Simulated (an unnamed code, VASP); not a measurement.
## Zn7Ge8P16 (V_Zn) in two plane-wave programs

Aim: how closely do two programs agree when they are given the same cell, functional and k mesh? The cell is taken from a series of runs on this material, whose earlier steps may have relaxed, scaled, displaced or heated it; both programs get it as it stands.

Calculated with the unnamed code; plane waves, with VASP 6.6.1 beside it; PBE0.

In doubt: a hybrid run on one k-point (step 3), which bears on gaps, levels and energies.

### Step 1. Set-up

The cell holds 31 atoms: 7 Zn, 8 Ge and 16 P. Cell: a = 7.778 Å, b = 7.778 Å, c = 10.844 Å, α = 90.0°, β = 90.0°, γ = 90.0°. It derives from ZnGeP2 (ZnGeP2 (I-42d)). Nearest the centre at fractional (0.250, 0.250, 0.250): P18 at 2.24 Å, P25 at 2.25 Å, P21 at 2.25 Å, P30 at 2.26 Å, Zn6 at 3.63 Å, Zn7 at 3.64 Å, Zn4 at 3.64 Å, Zn5 at 3.64 Å. The cell carries charge −2.

Structure file:

```xyz
31
Lattice="5.4999 5.4999 0.0000 -5.4999 5.4999 0.0000 0.0000 0.0000 10.8435" Properties=species:S:1:pos:R:3 pbc="T T T"
Zn   -2.7592    5.4936    8.1351
Zn    2.7464    5.4977    8.1324
Zn   -0.0041    8.2470    2.7118
Zn    0.0119    0.2043    0.1104
Zn   -2.5501    2.7289    5.3152
Zn    2.5340    2.7667    5.3124
Zn   -0.0233    5.2907    0.1087
Ge   -0.0050    2.7485    8.1339
Ge   -2.7533    5.4979    2.6583
Ge    2.7424    5.4924    2.7657
Ge   -0.0088    8.2438    8.1340
Ge   -0.0721   10.8737    5.3938
Ge    2.6211    8.3144    0.0315
Ge   -2.6328    8.1788    0.0303
Ge    0.0608    5.6213    5.3929
P    -1.4505    1.5097    9.5069
P    -4.0629    4.1307    4.0731
P     1.1744    4.2275    3.9150
P    -1.2682    6.8197    9.5046
P     1.2331    1.3017    6.7615
P    -1.4864    3.9344    1.5045
P     4.1124    4.1875    1.3491
P     1.4181    6.9878    6.7632
P    -1.2445    4.1930    6.7602
P     1.4773    1.5597    1.5061
P     1.3781    6.8044    1.3502
P    -1.4290    9.5056    6.7606
P     1.4418    3.9867    9.5064
P    -1.4479    6.8675    4.0751
P    -1.1974    1.2607    3.9216
P     1.2491    9.6677    9.5060
```

### Step 2. VASP: single point, PBE0

A single point takes one fixed geometry, so differences don't come from the geometry; what else differs is listed under the comparison.

Lines of VASP's logs that name or quote its potential files are left out.

The run reads the wave functions of an earlier VASP run, which isn't shown here.

INCAR reads:

```
SYSTEM = Zn7Ge8P16
PREC = Accurate
ENCUT = 410
EDIFF = 1E-06
NELM = 100
ISMEAR = 0
SIGMA = 0.01
LREAL = Auto
ALGO = Normal
LHFCALC = .TRUE.
AEXX = 0.25
GGA = PE
LASPH = .TRUE.
NELECT = 278
NBANDS = 161
PRECFOCK = Fast
LORBIT = 11
LWAVE = .FALSE.
LCHARG = .FALSE.
ISIF = 2
```

POSCAR reads:

```
Zn7Ge8P16
1.0
    5.4999377626      5.4999377626      0.0000000000
   -5.4999377626      5.4999377626      0.0000000000
    0.0000000000      0.0000000000     10.8435172758
Zn Ge P
7 8 16
Direct
    0.2485902817      0.7502654708      0.7502282642
    0.7494633159      0.2501208274      0.7499737635
    0.7493677994      0.7501109501      0.2500888308
    0.0196512557      0.0174962999      0.0101803233
    0.0162615110      0.4799167958      0.4901752494
    0.4818862510      0.0211469580      0.4899121264
    0.4788609537      0.4830962307      0.0100257622
    0.2494078916      0.2503211530      0.7501158700
    0.2495093386      0.7501115975      0.2451498606
    0.7486329682      0.2500002597      0.2550571887
    0.7486500531      0.7502464263      0.7501260368
    0.9819711767      0.9950859173      0.4974181955
    0.9941500639      0.5175768359      0.0029004117
    0.5041897709      0.9828847457      0.0027962427
    0.5165631672      0.5055014441      0.4973369337
    0.0053858631      0.2691149066      0.8767326399
    0.0061687042      0.7448830884      0.3756282466
    0.4910864187      0.2775611109      0.3610440292
    0.5046827248      0.7352684159      0.8765224580
    0.2304410083      0.0062391613      0.6235498456
    0.2225409320      0.4928070602      0.1387460302
    0.7545447350      0.0068301641      0.1244122478
    0.7641778775      0.5063424384      0.6237045841
    0.2680505499      0.4943171381      0.6234321491
    0.2760893821      0.0074886674      0.1388952145
    0.7438747811      0.4933000034      0.1245131286
    0.7342440315      0.9940668501      0.6234663522
    0.4935012697      0.2313591542      0.8766852567
    0.4926938660      0.7559512882      0.3758088230
    0.0057581114      0.2234663065      0.3616495830
    0.9924407767      0.7653372963      0.8766536259
```

KPOINTS reads:

```
Automatic mesh
0
Gamma
1 1 1
0 0 0
```

Potentials, in the order of the species: Zn, Ge_d and P (PBE family, release 64).

The run is started by

```
> export OMP_NUM_THREADS=3
> mpirun -np 1 vasp_gam
```

Numbers of over 12 decimals in the logs are rounded to 6 here.

The log of the run:

```text
[banner, memory and clock lines left out]
running    1 mpi-ranks, on    1 nodes
[...]
Offloading initialized ...    1 GPUs detected
[...]
LDA part: xc-table for (Slater+PW92), standard interpolation
 found WAVECAR, reading the header
 POSCAR, INCAR and KPOINTS ok, starting setup
[...]
reading WAVECAR
 the WAVECAR file was read successfully
 initial charge from wavefunction
 entering main loop
       N       E                     dE             d eps       ncg     rms          rms(c)
DAV:   1    -0.156741606003E+03   -0.15674E+03   -0.94642E+00   444   0.306E+01    0.670E+00
DAV:   2    -0.156787260494E+03   -0.45654E-01   -0.31149E+00   380   0.104E+01    0.440E+00
DAV:   3    -0.156813261116E+03   -0.26001E-01   -0.39137E-01   380   0.299E+00    0.272E+00
DAV:   4    -0.156816261657E+03   -0.30005E-02   -0.67867E-02   388   0.121E+00    0.145E+00
[...]
DAV:  12    -0.156813784269E+03    0.30627E-05   -0.11720E-06   203   0.509E-03    0.139E-02
DAV:  13    -0.156813782716E+03    0.15531E-05   -0.53288E-07   179   0.440E-03    0.792E-03
DAV:  14    -0.156813781892E+03    0.82452E-06   -0.30063E-07   179   0.343E-03
   1 F= -.15681378E+03 E0= -.15681378E+03  d E =-.220534E-68
```

From OUTCAR (step 2):

```text
  Total       24.3174119     24.3302539     -5.6997785      0.0013749     -0.0490337     -0.0193048
  in kB       59.3898477     59.4212114    -13.9204360      0.0033579     -0.1197539     -0.0471476
  external PRESSURE =      34.9635410 kB  Pullay stress =       0.0000000 kB

 POSITION                                       TOTAL-FORCE (eV/Angst)
 -----------------------------------------------------------------------------------
     -2.75918      5.49364      8.13511         0.000168     -0.000603     -0.011849
      2.74635      5.49765      8.13235         0.001908     -0.000215      0.009282
     -0.00409      8.24704      2.71184         0.000451     -0.000048     -0.000332
      0.01185      0.20431      0.11039         0.016787      0.037734      0.030059
     -2.55008      2.72895      5.31522         0.036605     -0.016891     -0.031312
      2.53404      2.76665      5.31237        -0.035470      0.015875     -0.027398
     -0.02329      5.29070      0.10871        -0.015047     -0.035856      0.031014
     -0.00502      2.74848      8.13389        -0.001529     -0.001279     -0.001343
     -2.75328      5.49785      2.65829        -0.002965     -0.001218     -0.016718
      2.74245      5.49242      2.76572        -0.000203      0.003618      0.016516
     -0.00878      8.24384      8.13400         0.001209      0.001780     -0.004226
     -0.07213     10.87369      5.39376        -0.007908      0.032121     -0.032693
      2.62112      8.31440      0.03145         0.036737      0.006495      0.028770
     -2.63279      8.17882      0.03032        -0.034413     -0.005984      0.033491
[...]
-----------------------------------------------------------------------------------
    total drift:                                0.000772      0.003321     -0.002822

  FREE ENERGIE OF THE ION-ELECTRON SYSTEM (eV)
  ---------------------------------------------------
  free  energy   TOTEN  =      -156.8137818917 eV

  energy  without entropy=     -156.8137818917  energy(sigma->0) =     -156.81378189

[... 3 further parts left out ...]
[key lines of the parts left out:]
E-fermi :   3.2982
```

The run ends at a pressure of 3.50 GPa, with forces up to 0.35 eV/Å.

(Part 1 of 2 ends here.)

[Lines on the potential files, build, host, timing and source positions are cut from VASP's logs without a mark.]

[Logs are printed without paths, hosts, clocks, repeated set-up lines and the standing remarks that a program may print on its own settings, such as how far it seeks lower states.]

[Hosts, paths, dates, database ids (printed as entryN), source tags and the programs' standing remarks are cut or masked in the printed files.]

[VASP runs that did not converge can be left out without a line of their own.]
